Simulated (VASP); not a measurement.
# Rb2LiInF6 (I4/m) in VASP: further runs

The runs below take Rb2LiInF6 through single point, with PBEsol.

Program: VASP 6.6.1. These are calculated values, not measurements. Logs are shortened: lines on timing, memory, paths and dates and some standing lists are left out, and cuts for length are marked.

### 1 The cell of the first run

The structure is tetragonal, space group I4/m (No. 87). The conventional cell has a = 5.930 Å, b = 5.930 Å, c = 8.387 Å, α = 90.00°, β = 90.00°, γ = 90.00°. Within 3.7 Å of Rb (site symmetry -4) lie 12 F at 2.79 to 3.16 Å and 4 Li at 3.63 Å and 4 In at 3.63 Å. Li (site symmetry 4/m) has 6 F at 2.11 to 2.12 Å within 2.8 Å. In (site symmetry 4/m) has 6 F at 2.09 to 2.10 Å within 2.8 Å. Within 2.8 Å of F (site symmetry m) lie 1 In at 2.10 Å and 1 Li at 2.12 Å and 2 Rb at 2.79 Å. Within 2.8 Å of F (site symmetry 4) lie 1 In at 2.09 Å and 1 Li at 2.11 Å.

### 2 Single point, PBEsol (atoms displaced along a vibrational mode)

Contents of INCAR:

```
ALGO     = Normal         # electronic algorithm
EDIFF    = 1E-6           # SCF threshold, eV
ENCUT    = 520            # plane-wave cutoff, eV
GGA      = PS             # functional
ISIF     = 2              # what is computed and relaxed
ISMEAR   = 0              # smearing method
LASPH    = True           # aspherical terms in the spheres
LCHARG   = True           # write CHGCAR
LELF     = True           # ELF
LREAL    = False          # projectors in reciprocal space
LVHAR    = True         
LWAVE    = False          # write WAVECAR
NBANDS   = 49             # bands
NELM     = 80             # most SCF steps
PREC     = Accurate       # precision mode
SIGMA    = 0.05           # smearing width, eV
```

Contents of KPOINTS:

```
k-points
0
Gamma
  6 6 6
```

Contents of POSCAR:

```
Rb2LiInF6
1.0
    0.0000000000      4.1934749672      4.1934749672
    4.1934749672      0.0000000000      4.1934749672
    4.1934749672      4.1934749672      0.0000000000
Rb Li In F
2 1 1 6
Direct
    0.2500000000      0.2500000000      0.2500000000
    0.7500000000      0.7500000000      0.7500000000
    0.5000000000      0.5000000000      0.5000000000
    0.0000000000      0.0000000000      0.0000000000
    0.2176424137      0.2802396635      0.7823575863
    0.2802396635      0.7823575863      0.7197603365
    0.7823575863      0.7197603365      0.2176424137
    0.2489410386      0.7510589614      0.2489410386
    0.7510589614      0.2489410386      0.7510589614
    0.7197603365      0.2176424137      0.2802396635
```

Potentials or basis: VASP PAW PBE potentials, release 64 (Rb_sv, Li_sv, In_d, F).

Run with:

```sh
> cat potpaw_PBE.64/Rb_sv/POTCAR potpaw_PBE.64/Li_sv/POTCAR potpaw_PBE.64/In_d/POTCAR potpaw_PBE.64/F/POTCAR > POTCAR
> mpirun -np 1 vasp_std > vasp.out
```

OUTCAR:

```text
EDIFF = 1E-6
   ENCUT = 520
   GGA = PS
   ISIF = 2
   ISMEAR = 0
   LASPH = True
   LREAL = False
   NELM = 80
   PREC = Accurate

 ion  position               nearest neighbor table
   1  0.250  0.250  0.250-   5 2.79   6 2.79   7 2.79  10 2.79   8 2.97   9 2.97   8 2.97   9 2.97
                             7 3.16   6 3.16   5 3.16  10 3.16   4 3.63   4 3.63   3 3.63   4 3.63
   2  0.750  0.750  0.750-   5 2.79   6 2.79   7 2.79  10 2.79   9 2.97   8 2.97   9 2.97   8 2.97
                            10 3.16   7 3.16   5 3.16   6 3.16   3 3.63   3 3.63   3 3.63   4 3.63
   3  0.500  0.500  0.500-   8 2.11   9 2.11   7 2.12   5 2.12   6 2.12  10 2.12   1 3.63   1 3.63
                             1 3.63   2 3.63   1 3.63   2 3.63   2 3.63   2 3.63
   4  0.000  0.000  0.000-   8 2.09   9 2.09   7 2.10   5 2.10   6 2.10  10 2.10   2 3.63   2 3.63
                             1 3.63   2 3.63   2 3.63   1 3.63   1 3.63   1 3.63
   5  0.218  0.280  0.782-   4 2.10   3 2.12   1 2.79   2 2.79   2 3.16   1 3.16
   6  0.280  0.782  0.720-   4 2.10   3 2.12   1 2.79   2 2.79   1 3.16   2 3.16
   7  0.782  0.720  0.218-   4 2.10   3 2.12   1 2.79   2 2.79   2 3.16   1 3.16
   8  0.249  0.751  0.249-   4 2.09   3 2.11   1 2.97   2 2.97   2 2.97   1 2.97
   9  0.751  0.249  0.751-   4 2.09   3 2.11   2 2.97   2 2.97   1 2.97   1 2.97
  10  0.720  0.218  0.280-   4 2.10   3 2.12   1 2.79   2 2.79   1 3.16   2 3.16

  LATTYP: Found a face centered cubic cell.
 ALAT       =     8.3869499344

  Lattice vectors:

 A1 = (   0.0000000000,   4.1934749672,   4.1934749672)
 A2 = (   4.1934749672,   0.0000000000,   4.1934749672)
 A3 = (   4.1934749672,   4.1934749672,   0.0000000000)

Analysis of symmetry for initial positions (statically):
=====================================================================
 Subroutine PRICEL returns:
 Original cell was already a primitive cell.

 Routine SETGRP: Setting up the symmetry group for a
 face centered cubic supercell.

 Subroutine GETGRP returns: Found  8 space group operations
 (whereof  8 operations were pure point group operations)
 out of a pool of 48 trial point group operations.

The static configuration has the point symmetry C_4h.

Analysis of symmetry for dynamics (positions and initial velocities):
=====================================================================
 Subroutine PRICEL returns:
 Original cell was already a primitive cell.

 Routine SETGRP: Setting up the symmetry group for a
 face centered cubic supercell.

 Subroutine GETGRP returns: Found  8 space group operations
 (whereof  8 operations were pure point group operations)
 out of a pool of 48 trial point group operations.

The dynamic configuration has the point symmetry C_4h.

 Subroutine INISYM returns: Found  8 space group operations
 (whereof  8 operations are pure point group operations),
 and found     1 'primitive' translations

----------------------------------------------------------------------------------------

                                     Primitive cell

  volume of cell :     147.4865

  direct lattice vectors                    reciprocal lattice vectors
     0.000000000  4.193474967  4.193474967    -0.119232857  0.119232857  0.119232857
     4.193474967  0.000000000  4.193474967     0.119232857 -0.119232857  0.119232857
     4.193474967  4.193474967  0.000000000     0.119232857  0.119232857 -0.119232857

  length of vectors
     5.930469172  5.930469172  5.930469172     0.206517366  0.206517366  0.206517366

  position of ions in fractional coordinates (direct lattice)
     0.250000000  0.250000000  0.250000000
     0.750000000  0.750000000  0.750000000
     0.500000000  0.500000000  0.500000000
     0.000000000  0.000000000  0.000000000
     0.217642414  0.280239663  0.782357586
     0.280239663  0.782357586  0.719760337
     0.782357586  0.719760337  0.217642414
     0.248941039  0.751058961  0.248941039
     0.751058961  0.248941039  0.751058961
     0.719760337  0.217642414  0.280239663

  ion indices of the primitive-cell ions
   primitive index   ion index
                 1           1
                 2           2
                 3           3
                 4           4
                 5           5
                 6           6
                 7           7
                 8           8
                 9           9
                10          10

----------------------------------------------------------------------------------------

 KPOINTS: k-points

Automatic generation of k-mesh.
 Grid dimensions read from file:
 generate k-points for:    6    6    6

 Generating k-lattice:

  Cartesian coordinates                     Fractional coordinates (reciprocal lattice)
    -0.019872143  0.019872143  0.019872143     0.166666667  0.000000000  0.000000000
     0.019872143 -0.019872143  0.019872143     0.000000000  0.166666667  0.000000000
     0.019872143  0.019872143 -0.019872143     0.000000000  0.000000000  0.166666667

  Length of vectors
     0.034419561  0.034419561  0.034419561

  Shift w.r.t. Gamma in fractional coordinates (k-lattice)
     0.000000000  0.000000000  0.000000000

 Subroutine IBZKPT returns following result:
 ===========================================

 Found     36 irreducible k-points:

 Following reciprocal coordinates:
            Coordinates               Weight
  0.000000  0.000000  0.000000      1.000000
  0.166667  0.000000  0.000000      8.000000
  0.333333  0.000000  0.000000      8.000000
  0.500000  0.000000  0.000000      4.000000
  0.166667  0.166667  0.000000      4.000000
  0.166667  0.000000  0.166667      2.000000
[... 16 lines left out ...]
 -0.333333  0.333333  0.000000      8.000000
  0.333333  0.000000 -0.333333      4.000000
 [... further k-points ...]
   k-points           NKPTS =     36   k-points in BZ     NKDIM =     36   number of bands    NBANDS=     49
   number of dos      NEDOS =    301   number of ions     NIONS =     10
   total plane-waves  NPLWV = 110592
   dimension x,y,z NGX =    48 NGY =   48 NGZ =   48
   dimension x,y,z NGXF=    96 NGYF=   96 NGZF=   96
   ions per type =               2   1   1   6
   NGX,Y,Z   is equivalent  to a cutoff of  13.46, 13.46, 13.46 a.u.
   NGXF,Y,Z  is equivalent  to a cutoff of  26.91, 26.91, 26.91 a.u.
 SYSTEM =  unknown system
   PREC   = accura    normal or accurate (medium, high low for compatibility)
   ISTART =      0    job   : 0-new  1-cont  2-samecut
   ICHARG =      2    charge: 1-file 2-atom 10-const
   ISPIN  =      1    spin polarized calculation?
   LNONCOLLINEAR =      F non collinear calculations
   LSORBIT =      F    spin-orbit coupling
   LASPH  =      T    aspherical Exc in radial PAW
   ENCUT  =  520.0 eV  38.22 Ry    6.18 a.u.  11.03 11.03 11.03*2*pi/ulx,y,z
   NELM   =     80;   NELMIN=  2; NELMDL= -5     # of ELM steps
   EDIFF  = 0.1E-05   stopping-criterion for ELM
   LREAL  =      F    real-space projection
   EDIFFG = 0.1E-04   stopping-criterion for IOM
   NSW    =      0    number of steps for IOM
   IBRION =     -1    ionic relax: 0-MD 1-quasi-New 2-CG
   NFREE  =      0    steps in history (QN), initial steepest desc. (CG)
   ISIF   =      2    stress and relaxation
   ISYM   =      2    0-nonsym 1-usesym 2-fastsym
   POTIM  = 0.5000    time-step for ionic-motion
   TEBEG  =    0.0;   TEEND  =   0.0 temperature during run
   PSTRESS=    0.0 pullay stress
   NELECT =      76.0000    total number of electrons
   NUPDOWN=      -1.0000    fix difference up-down
   EMIN   =  10.00;   EMAX   =-10.00  energy-range for DOS
   EFERMI =   0.00;   METHOD = LEGACY
   ISMEAR =     0;   SIGMA  =   0.05  broadening in eV -4-tet -1-fermi 0-gaus
   EFERMI_NEDOS =   21; number of points for ismear=-14 and -15
   IALGO  =     38    algorithm
   IMIX   =      4    mixing-type and parameters
     AMIX     =   0.40;   BMIX     =  1.00
     AMIX_MAG =   1.60;   BMIX_MAG =  1.00
  volume/ion in A,a.u.               =      14.75        99.53
  Fermi-wavevector in a.u.,A,eV,Ry     =   1.312488  2.480242 23.437729  1.722624
  Thomas-Fermi vector in A             =   2.442877
   LORBIT       =      0    0 simple, 1 ext, 2 COOP (PROOUT), +10 PAW based schemes
   GGA     = PS    functional components
   LHFCALC =     F    Hartree Fock is set to
   AEXX    =    0.0000 exact exchange contribution
   IVDW    =     0    specifies the selected vdW correction
   LEPSILON=     F    determine dielectric tensor
   LRPA    =     F    only Hartree local field effects (RPA)
 non-spin polarized calculation
 Gauss-broadening in eV      SIGMA  =   0.05
  energy-cutoff  :      520.00
  volume of cell :      147.49
 maximum number of plane-waves:      3996
 NGX is ok and might be reduce to    48
   NGX = 23   NGY = 23   NGZ = 23

 number of electron      76.0000049 magnetization

 Free energy of the ion-electron system (eV)
  ---------------------------------------------------
  ext. energy  EPLUGINS =         0.00000000
  ---------------------------------------------------
  free energy    TOTEN  =       -46.29595717 eV

  energy without entropy =      -46.29595717  energy(sigma->0) =      -46.29595717

 E-fermi :  -1.2942     XC(G=0):  -9.6762

 val. band max:       -1.4934094236   @ k =   0.5000   0.0000   0.5000
 cond. band min:       3.8670479550   @ k =   0.0000   0.0000   0.0000
 fundamental gap:      5.3604573787
 Fermi energy:        -1.2942429689

 k-point     1 :       0.0000    0.0000    0.0000
  band No.  band energies     occupation
      1     -42.0466      2.00000
      2     -23.5669      2.00000
      3     -23.4292      2.00000
      4     -21.1393      2.00000
      5     -20.9015      2.00000
      6     -20.8753      2.00000
[... 41 lines left out ...]
     48      11.0409      0.00000
     49      12.5386      0.00000
[... 1194 lines left out ...]
     48      11.2081      0.00000
     49      11.3047      0.00000

 [... further k-points ...]

------------------------ aborting loop because EDIFF is reached ----------------------------------------

  FORCE on cell =-STRESS in cart. coord.  units (eV):
  Direction    XX          YY          ZZ          XY          YZ          ZX
  --------------------------------------------------------------------------------------
  -------------------------------------------------------------------------------------
  Total       -0.3544330      0.8019981     -0.3544330      0.0000000      0.0000000      0.0000001
  in kB       -3.8502824      8.7122786     -3.8502824      0.0000000      0.0000000      0.0000007
  external PRESSURE =       0.3372379 kB  Pullay stress =       0.0000000 kB

 VOLUME and BASIS-vectors are now :
 -----------------------------------------------------------------------------
  energy-cutoff  :      520.00
  volume of cell :      147.49
      direct lattice vectors                 reciprocal lattice vectors
     0.000000000  4.193474967  4.193474967    -0.119232857  0.119232857  0.119232857
     4.193474967  0.000000000  4.193474967     0.119232857 -0.119232857  0.119232857
     4.193474967  4.193474967  0.000000000     0.119232857  0.119232857 -0.119232857

 POSITION                                       TOTAL-FORCE (eV/Angst)
 -----------------------------------------------------------------------------------
      2.09674      2.09674      2.09674        -0.000000      0.000000      0.000000
      6.29021      6.29021      6.29021        -0.000000      0.000000      0.000000
      4.19347      4.19347      4.19347        -0.000000      0.000000      0.000000
      0.00000      0.00000      0.00000        -0.000000      0.000000      0.000000
      4.45597      4.19347      2.08786        -0.197409      0.000000     -0.090472
      6.29909      4.19347      4.45597         0.090472      0.000000     -0.197409
      3.93097      4.19347      6.29909         0.197409      0.000000      0.090472
      4.19347      2.08786      4.19347        -0.000000      0.026063      0.000000
      4.19347      6.29909      4.19347        -0.000000     -0.026063      0.000000
      2.08786      4.19347      3.93097        -0.090472      0.000000      0.197409
 -----------------------------------------------------------------------------------
    total drift:                               -0.000000     -0.000000      0.000000

  FREE ENERGIE OF THE ION-ELECTRON SYSTEM (eV)
  ---------------------------------------------------
  free  energy   TOTEN  =       -46.2959571721 eV

  energy  without entropy=      -46.2959571721  energy(sigma->0) =      -46.29595717
```

Wall time 3.7 min (1 thread of Intel Xeon 6975P-C (Granite Rapids), shared host); peak memory 0.46 GiB.

Results:

```
Free energy            : -46.2960 eV
Largest force          : 0.217 eV/Å
Band gap on the k mesh : 5.36 eV (least direct gap 5.42 eV)
```

Forces in eV/Å, atoms in the order of the input:
```
Rb   0.000  0.000  0.000
Rb   0.000  0.000  0.000
Li   0.000  0.000  0.000
In   0.000  0.000  0.000
F   -0.197  0.000 -0.090
F    0.090  0.000 -0.197
F    0.197  0.000  0.090
F    0.000  0.026  0.000
F    0.000 -0.026  0.000
F   -0.090  0.000  0.197
```

Caveat: the cell differs from its parent crystal (atoms displaced along a vibrational mode); the cutoff is under 1.25 times the usual one of these potentials, so pressure, stress and relaxed cells hold a basis-set (Pulay) error; the PAW data sets were made with another functional, which shifts forces and pressure a little; spin-orbit coupling is left out, which moves the levels of the heavy elements. A k mesh can miss the band edges.

### 3 Single point, PBEsol (atoms displaced along a vibrational mode)

Contents of INCAR:

```
SYSTEM = Rb2LiInF6
PREC = Accurate
ENCUT = 520
EDIFF = 1E-7
ISMEAR = 0
SIGMA = 0.05
LREAL = .FALSE.
LASPH = .TRUE.
NELM = 60
ALGO = Normal
ISIF = 2
LWAVE = .FALSE.
LCHARG = .FALSE.
GGA = PS
NBANDS = 49
```

Contents of KPOINTS:

```
Automatic mesh
0
G
  6 6 6
  0 0 0
```

Contents of POSCAR:

```
Rb2LiInF6
1.0
    0.0000000000      4.1934749672      4.1934749672
    4.1934749672      0.0000000000      4.1934749672
    4.1934749672      4.1934749672      0.0000000000
Rb Li In F
2 1 1 6
Direct
    0.2500000000      0.2500000000      0.2500000000
    0.7500000000      0.7500000000      0.7500000000
    0.5000000000      0.5000000000      0.5000000000
    0.0000000000      0.0000000000      0.0000000000
    0.2265848780      0.2712971992      0.7734151220
    0.2712971992      0.7734151220      0.7287028008
    0.7734151220      0.7287028008      0.2265848780
    0.2489410386      0.7510589614      0.2489410386
    0.7510589614      0.2489410386      0.7510589614
    0.7287028008      0.2265848780      0.2712971992
```

Potentials or basis: VASP PAW PBE potentials, release 64 (Rb_sv, Li_sv, In_d, F).

Run with:

```sh
> cat potpaw_PBE.64/Rb_sv/POTCAR potpaw_PBE.64/Li_sv/POTCAR potpaw_PBE.64/In_d/POTCAR potpaw_PBE.64/F/POTCAR > POTCAR
> mpirun -np 1 vasp_std > vasp.out
```

Wall time 4.2 min (1 thread of Intel Xeon 6975P-C (Granite Rapids), shared host); peak memory 0.46 GiB.

The run converged. Its results:

```yaml
Free_energy: -46.3430 eV
Largest_force: 0.122 eV/Å
Band_gap_on_the_k_mesh: 5.42 eV (least direct gap 5.45 eV)
```

Forces in eV/Å, atoms in the order of the input:
```
Rb   0.000  0.000  0.000
Rb   0.000  0.000  0.000
Li   0.000  0.000  0.000
In   0.000  0.000  0.000
F   -0.121  0.000 -0.015
F    0.015  0.000 -0.121
F    0.121  0.000  0.015
F    0.000  0.046  0.000
F    0.000 -0.046  0.000
F   -0.015  0.000  0.121
```

Levels at points of the mesh, in eV from the valence-band top:
| k point | band 36 | band 37 | band 38 | band 39 | band 40 | band 41 |
| --- | --- | --- | --- | --- | --- | --- |
| (0.00, 0.00, 0.00) | -0.06 | -0.02 | -0.02 | 5.42 | 9.19 | 9.19 |
| (0.50, 0.00, 0.00) | -0.24 | -0.09 | -0.06 | 6.43 | 9.18 | 10.32 |
| (0.50, 0.50, 0.00) | -0.46 | -0.14 | -0.03 | 6.85 | 9.22 | 10.75 |
| (0.50, 0.00, 0.50) | -0.44 | -0.15 | 0.00 | 6.85 | 9.16 | 10.60 |

Caveat: the cell differs from its parent crystal (atoms displaced along a vibrational mode); the cutoff is under 1.25 times the usual one of these potentials, so pressure, stress and relaxed cells hold a basis-set (Pulay) error; the PAW data sets were made with another functional, which shifts forces and pressure a little; spin-orbit coupling is left out, which moves the levels of the heavy elements. A k mesh can miss the band edges.
